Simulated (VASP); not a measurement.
# AlInSb2 (P-4m2) in VASP: further runs

Runs on AlInSb2. Level: r2SCAN. Tasks: single point.

Everything below comes from runs of VASP 6.6.1. Logs are shortened: lines on timing, memory, paths and dates and some standing lists are left out, and cuts for length are marked.

**1. The cell of the first run**

It takes space group P-4m2 (No. 115, tetragonal). The conventional cell has a = 4.641 Å, b = 4.641 Å, c = 6.349 Å, α = 90.00°, β = 90.00°, γ = 90.00°. Al (site symmetry -4m2) has 4 Sb at 2.75 Å within 3.6 Å. Within 3.8 Å of In (site symmetry -4m2) lie 4 Sb at 2.87 Å. Sb (site symmetry 2mm) has 2 Al at 2.75 Å and 2 In at 2.87 Å within 3.6 Å.

**2. Single point, r2SCAN (strain +0.030 along x and y, +0.000 along z)**

POSCAR reads:

```
AlInSb2
1.0
    4.6413505062      0.0000000000      0.0000000000
    0.0000000000      4.6413505062      0.0000000000
    0.0000000000      0.0000000000      6.3488229900
Al In Sb
1 1 2
Direct
    0.0000000000      0.0000000000      0.0000000000
    0.5000000000      0.5000000000      0.5000000000
    0.0000000000      0.5000000000      0.2333653700
    0.5000000000      0.0000000000      0.7666346300
```

INCAR.step1 reads:

```
SYSTEM = AlInSb2
  PREC = Accurate
  ENCUT = 520
  ISMEAR = 0
  SIGMA = 0.05
  LREAL = .FALSE.
  LASPH = .TRUE.
  NELM = 80
  NBANDS = 21
  GGA = PE
  ALGO = Normal
  EDIFF = 1E-4
  LWAVE = .TRUE.
  LCHARG = .FALSE.
```

INCAR.step2 reads:

```
SYSTEM = AlInSb2
  PREC = Accurate
  ENCUT = 520
  EDIFF = 1E-6
  ISMEAR = 0
  SIGMA = 0.05
  LREAL = .FALSE.
  LASPH = .TRUE.
  NELM = 80
  ALGO = Normal
  ISIF = 2
  LWAVE = .FALSE.
  LCHARG = .FALSE.
  METAGGA = R2SCAN
  LMIXTAU = .TRUE.
  NBANDS = 21
  ISTART = 1
```

KPOINTS reads:

```
regular mesh
0
G
  6 6 4
  0 0 0
```

Potentials or basis: VASP PAW PBE potentials, release 64 (Al, In_d, Sb).

Command:

```
cat potpaw_PBE.64/Al/POTCAR potpaw_PBE.64/In_d/POTCAR potpaw_PBE.64/Sb/POTCAR > POTCAR
cp INCAR.step1 INCAR
mpirun -np 1 vasp_std > vasp.out
cp INCAR.step2 INCAR
mpirun -np 1 vasp_std > vasp.out
```

OUTCAR:

```text
SYSTEM = AlInSb2
   PREC = Accurate
   ENCUT = 520
   EDIFF = 1E-6
   ISMEAR = 0
   LREAL = .FALSE.
   LASPH = .TRUE.
   NELM = 80
   ISIF = 2
   METAGGA = R2SCAN
   ISTART = 1

 ion  position               nearest neighbor table
   1  0.000  0.000  0.000-   3 2.75   4 2.75   3 2.75   4 2.75
   2  0.500  0.500  0.500-   3 2.87   4 2.87   4 2.87   3 2.87
   3  0.000  0.500  0.233-   1 2.75   1 2.75   2 2.87   2 2.87
   4  0.500  0.000  0.767-   1 2.75   1 2.75   2 2.87   2 2.87

  LATTYP: Found a simple tetragonal cell.
 ALAT       =     4.6413505062
 C/A-ratio  =     1.3678826845

  Lattice vectors:

 A1 = (   4.6413505062,   0.0000000000,   0.0000000000)
 A2 = (   0.0000000000,   4.6413505062,   0.0000000000)
 A3 = (   0.0000000000,   0.0000000000,   6.3488229900)

Analysis of symmetry for initial positions (statically):
=====================================================================
 Subroutine PRICEL returns:
 Original cell was already a primitive cell.

 Routine SETGRP: Setting up the symmetry group for a
 simple tetragonal supercell.

 Subroutine GETGRP returns: Found  8 space group operations
 (whereof  8 operations were pure point group operations)
 out of a pool of 16 trial point group operations.

The static configuration has the point symmetry D_2d.

Analysis of symmetry for dynamics (positions and initial velocities):
=====================================================================
 Subroutine PRICEL returns:
 Original cell was already a primitive cell.

 Routine SETGRP: Setting up the symmetry group for a
 simple tetragonal supercell.

 Subroutine GETGRP returns: Found  8 space group operations
 (whereof  8 operations were pure point group operations)
 out of a pool of 16 trial point group operations.

The dynamic configuration has the point symmetry D_2d.

 Subroutine INISYM returns: Found  8 space group operations
 (whereof  8 operations are pure point group operations),
 and found     1 'primitive' translations

----------------------------------------------------------------------------------------

                                     Primitive cell

  volume of cell :     136.7672

  direct lattice vectors                    reciprocal lattice vectors
     4.641350506  0.000000000  0.000000000     0.215454532  0.000000000  0.000000000
     0.000000000  4.641350506  0.000000000     0.000000000  0.215454532  0.000000000
     0.000000000  0.000000000  6.348822990     0.000000000  0.000000000  0.157509510

  length of vectors
     4.641350506  4.641350506  6.348822990     0.215454532  0.215454532  0.157509510

  position of ions in fractional coordinates (direct lattice)
     0.000000000  0.000000000  0.000000000
     0.500000000  0.500000000  0.500000000
     0.000000000  0.500000000  0.233365370
     0.500000000  0.000000000  0.766634630

  ion indices of the primitive-cell ions
   primitive index   ion index
                 1           1
                 2           2
                 3           3
                 4           4

----------------------------------------------------------------------------------------

 KPOINTS: regular mesh

Automatic generation of k-mesh.
 Grid dimensions read from file:
 generate k-points for:    6    6    4

 Generating k-lattice:

  Cartesian coordinates                     Fractional coordinates (reciprocal lattice)
     0.035909089  0.000000000  0.000000000     0.166666667  0.000000000  0.000000000
     0.000000000  0.035909089  0.000000000     0.000000000  0.166666667  0.000000000
     0.000000000  0.000000000  0.039377378     0.000000000  0.000000000  0.250000000

  Length of vectors
     0.035909089  0.035909089  0.039377378

  Shift w.r.t. Gamma in fractional coordinates (k-lattice)
     0.000000000  0.000000000  0.000000000

 Subroutine IBZKPT returns following result:
 ===========================================

 Found     30 irreducible k-points:

 Following reciprocal coordinates:
            Coordinates               Weight
  0.000000  0.000000  0.000000      1.000000
  0.166667  0.000000  0.000000      4.000000
  0.333333  0.000000  0.000000      4.000000
  0.500000  0.000000  0.000000      2.000000
  0.166667  0.166667  0.000000      4.000000
  0.333333  0.166667  0.000000      8.000000
[... 16 lines left out ...]
  0.333333  0.000000  0.500000      4.000000
  0.500000  0.000000  0.500000      2.000000
 [... further k-points ...]
   k-points           NKPTS =     30   k-points in BZ     NKDIM =     30   number of bands    NBANDS=     21
   number of dos      NEDOS =    301   number of ions     NIONS =      4
   total plane-waves  NPLWV =  62208
   dimension x,y,z NGX =    36 NGY =   36 NGZ =   48
   dimension x,y,z NGXF=    72 NGYF=   72 NGZF=   96
   ions per type =               1   1   2
   NGX,Y,Z   is equivalent  to a cutoff of  12.89, 12.89, 12.57 a.u.
   NGXF,Y,Z  is equivalent  to a cutoff of  25.79, 25.79, 25.14 a.u.
 SYSTEM =  AlInSb2
   PREC   = accura    normal or accurate (medium, high low for compatibility)
   ISTART =      1    job   : 0-new  1-cont  2-samecut
   ICHARG =      0    charge: 1-file 2-atom 10-const
   ISPIN  =      1    spin polarized calculation?
   LNONCOLLINEAR =      F non collinear calculations
   LSORBIT =      F    spin-orbit coupling
   LASPH  =      T    aspherical Exc in radial PAW
   ENCUT  =  520.0 eV  38.22 Ry    6.18 a.u.   8.63  8.63 11.80*2*pi/ulx,y,z
   NELM   =     80;   NELMIN=  2; NELMDL=  0     # of ELM steps
   EDIFF  = 0.1E-05   stopping-criterion for ELM
   LREAL  =      F    real-space projection
   EDIFFG = 0.1E-04   stopping-criterion for IOM
   NSW    =      0    number of steps for IOM
   IBRION =     -1    ionic relax: 0-MD 1-quasi-New 2-CG
   NFREE  =      0    steps in history (QN), initial steepest desc. (CG)
   ISIF   =      2    stress and relaxation
   ISYM   =      2    0-nonsym 1-usesym 2-fastsym
   POTIM  = 0.5000    time-step for ionic-motion
   TEBEG  =    0.0;   TEEND  =   0.0 temperature during run
   PSTRESS=    0.0 pullay stress
   NELECT =      26.0000    total number of electrons
   NUPDOWN=      -1.0000    fix difference up-down
   EMIN   =  10.00;   EMAX   =-10.00  energy-range for DOS
   EFERMI =   0.00;   METHOD = LEGACY
   ISMEAR =     0;   SIGMA  =   0.05  broadening in eV -4-tet -1-fermi 0-gaus
   EFERMI_NEDOS =   21; number of points for ismear=-14 and -15
   IALGO  =     38    algorithm
   IMIX   =      4    mixing-type and parameters
     AMIX     =   0.40;   BMIX     =  1.00
     AMIX_MAG =   1.60;   BMIX_MAG =  1.00
  volume/ion in A,a.u.               =      34.19       230.74
  Fermi-wavevector in a.u.,A,eV,Ry     =   0.941323  1.778842 12.055970  0.886089
  Thomas-Fermi vector in A             =   2.068822
   LORBIT       =      0    0 simple, 1 ext, 2 COOP (PROOUT), +10 PAW based schemes
   METAGGA = R2SCAN    functional components
   LHFCALC =     F    Hartree Fock is set to
   AEXX    =    0.0000 exact exchange contribution
   IVDW    =     0    specifies the selected vdW correction
   LEPSILON=     F    determine dielectric tensor
   LRPA    =     F    only Hartree local field effects (RPA)
 non-spin polarized calculation
 Gauss-broadening in eV      SIGMA  =   0.05
  energy-cutoff  :      520.00
  volume of cell :      136.77
 maximum number of plane-waves:      3703
 NGX is ok and might be reduce to    36
   NGX = 17   NGY = 17   NGZ = 23

 number of electron      25.9999996 magnetization

 Free energy of the ion-electron system (eV)
  ---------------------------------------------------
  ext. energy  EPLUGINS =         0.00000000
  ---------------------------------------------------
  free energy    TOTEN  =       -81.59148138 eV

  energy without entropy =      -81.59148138  energy(sigma->0) =      -81.59148138

 E-fermi :   4.1928     XC(G=0):  -8.8243

 val. band max:        3.9604804913   @ k =   0.0000   0.0000   0.0000
 cond. band min:       4.5228788867   @ k =   0.0000   0.0000   0.0000
 fundamental gap:      0.5623983955
 Fermi energy:         4.1927585604

 k-point     1 :       0.0000    0.0000    0.0000
  band No.  band energies     occupation
      1     -10.8622      2.00000
      2     -10.8108      2.00000
      3     -10.8108      2.00000
      4     -10.7541      2.00000
      5     -10.7450      2.00000
      6      -6.6551      2.00000
[... 13 lines left out ...]
     20      10.4567      0.00000
     21      11.7527      0.00000

 k-point     2 :       0.1667    0.0000    0.0000
  band No.  band energies     occupation
      1     -10.8578      2.00000
      2     -10.8165      2.00000
      3     -10.8104      2.00000
      4     -10.7525      2.00000
      5     -10.7466      2.00000
      6      -6.4984      2.00000
[... 13 lines left out ...]
     20      10.8386      0.00000
     21      11.2399      0.00000

 k-point     3 :       0.3333    0.0000    0.0000
  band No.  band energies     occupation
      1     -10.8508      2.00000
      2     -10.8263      2.00000
      3     -10.8097      2.00000
      4     -10.7499      2.00000
      5     -10.7491      2.00000
      6      -6.0607      2.00000
[... 13 lines left out ...]
     20       9.8789      0.00000
     21      10.2136      0.00000

 k-point     4 :       0.5000    0.0000    0.0000
  band No.  band energies     occupation
      1     -10.8494      2.00000
      2     -10.8292      2.00000
      3     -10.8093      2.00000
      4     -10.7515      2.00000
      5     -10.7471      2.00000
      6      -5.4950      2.00000
[... 13 lines left out ...]
     20       9.3328      0.00000
     21       9.3764      0.00000

 k-point     5 :       0.1667    0.1667    0.0000
  band No.  band energies     occupation
      1     -10.8540      2.00000
      2     -10.8204      2.00000
      3     -10.8105      2.00000
      4     -10.7513      2.00000
      5     -10.7483      2.00000
      6      -6.3436      2.00000
[... 13 lines left out ...]
     20      10.0301      0.00000
     21      10.1046      0.00000
[... 382 lines left out ...]
     20       9.6694      0.00000
     21       9.6694      0.00000

 k-point    22 :       0.1667    0.0000    0.5000
  band No.  band energies     occupation
      1     -10.8590      2.00000
      2     -10.8169      2.00000
      3     -10.8107      2.00000
      4     -10.7517      2.00000
      5     -10.7466      2.00000
      6      -5.8684      2.00000
[... 13 lines left out ...]
     20       9.2085      0.00000
     21       9.2499      0.00000

 k-point    23 :       0.3333    0.0000    0.5000
  band No.  band energies     occupation
      1     -10.8523      2.00000
      2     -10.8266      2.00000
      3     -10.8099      2.00000
      4     -10.7499      2.00000
      5     -10.7483      2.00000
      6      -5.5887      2.00000
[... 13 lines left out ...]
     20       9.8714      0.00000
     21      10.5379      0.00000

 k-point    24 :       0.5000    0.0000    0.5000
  band No.  band energies     occupation
      1     -10.8511      2.00000
      2     -10.8294      2.00000
      3     -10.8096      2.00000
      4     -10.7515      2.00000
      5     -10.7463      2.00000
      6      -5.4178      2.00000
[... 13 lines left out ...]
     20      10.5361      0.00000
     21      10.8857      0.00000

 [... further k-points ...]
[... 5 lines left out ...]
  --------------------------------------------------------------------------------------
  -------------------------------------------------------------------------------------
  Total       -2.5690467     -2.5690467     -1.5654330      0.0000000      0.0000000      0.0000000
  in kB      -30.0954358    -30.0954358    -18.3384712      0.0000000      0.0000000      0.0000000
  external PRESSURE =     -26.1764476 kB  Pullay stress =       0.0000000 kB

 VOLUME and BASIS-vectors are now :
 -----------------------------------------------------------------------------
  energy-cutoff  :      520.00
  volume of cell :      136.77
      direct lattice vectors                 reciprocal lattice vectors
     4.641350506  0.000000000  0.000000000     0.215454532  0.000000000  0.000000000
     0.000000000  4.641350506  0.000000000     0.000000000  0.215454532  0.000000000
     0.000000000  0.000000000  6.348822990     0.000000000  0.000000000  0.157509510

 POSITION                                       TOTAL-FORCE (eV/Angst)
 -----------------------------------------------------------------------------------
      0.00000      0.00000      0.00000        -0.000000      0.000000      0.000000
      2.32068      2.32068      3.17441         0.000000     -0.000000      0.000000
      0.00000      2.32068      1.48160        -0.000000     -0.000000     -0.002124
      2.32068      0.00000      4.86723        -0.000000     -0.000000      0.002124
 -----------------------------------------------------------------------------------
    total drift:                                0.000000      0.000000      0.000000

  FREE ENERGIE OF THE ION-ELECTRON SYSTEM (eV)
  ---------------------------------------------------
  free  energy   TOTEN  =       -81.5914813753 eV

  energy  without entropy=      -81.5914813753  energy(sigma->0) =      -81.59148138
```

Wall time 1.9 min (1 thread of Intel Xeon 6975P-C (Granite Rapids), shared host); peak memory 0.31 GiB.

What came out:

```yaml
Free_energy: -81.5915 eV
Pressure: -2.6 GPa
Band_gap_on_the_k_mesh: 0.56 eV, direct
```

Forces in eV/Å, atoms in the order of the input:
```
Al   0.000  0.000  0.000
In   0.000  0.000  0.000
Sb   0.000  0.000 -0.002
Sb   0.000  0.000  0.002
```

Caveat: the cell differs from its parent crystal (strain +0.030 along x and y, +0.000 along z); the PAW data sets were made with another functional, which shifts forces and pressure a little; spin-orbit coupling is left out, which moves the levels of the heavy elements. A k mesh can miss the band edges.

(Continued in part 2 of 3.)
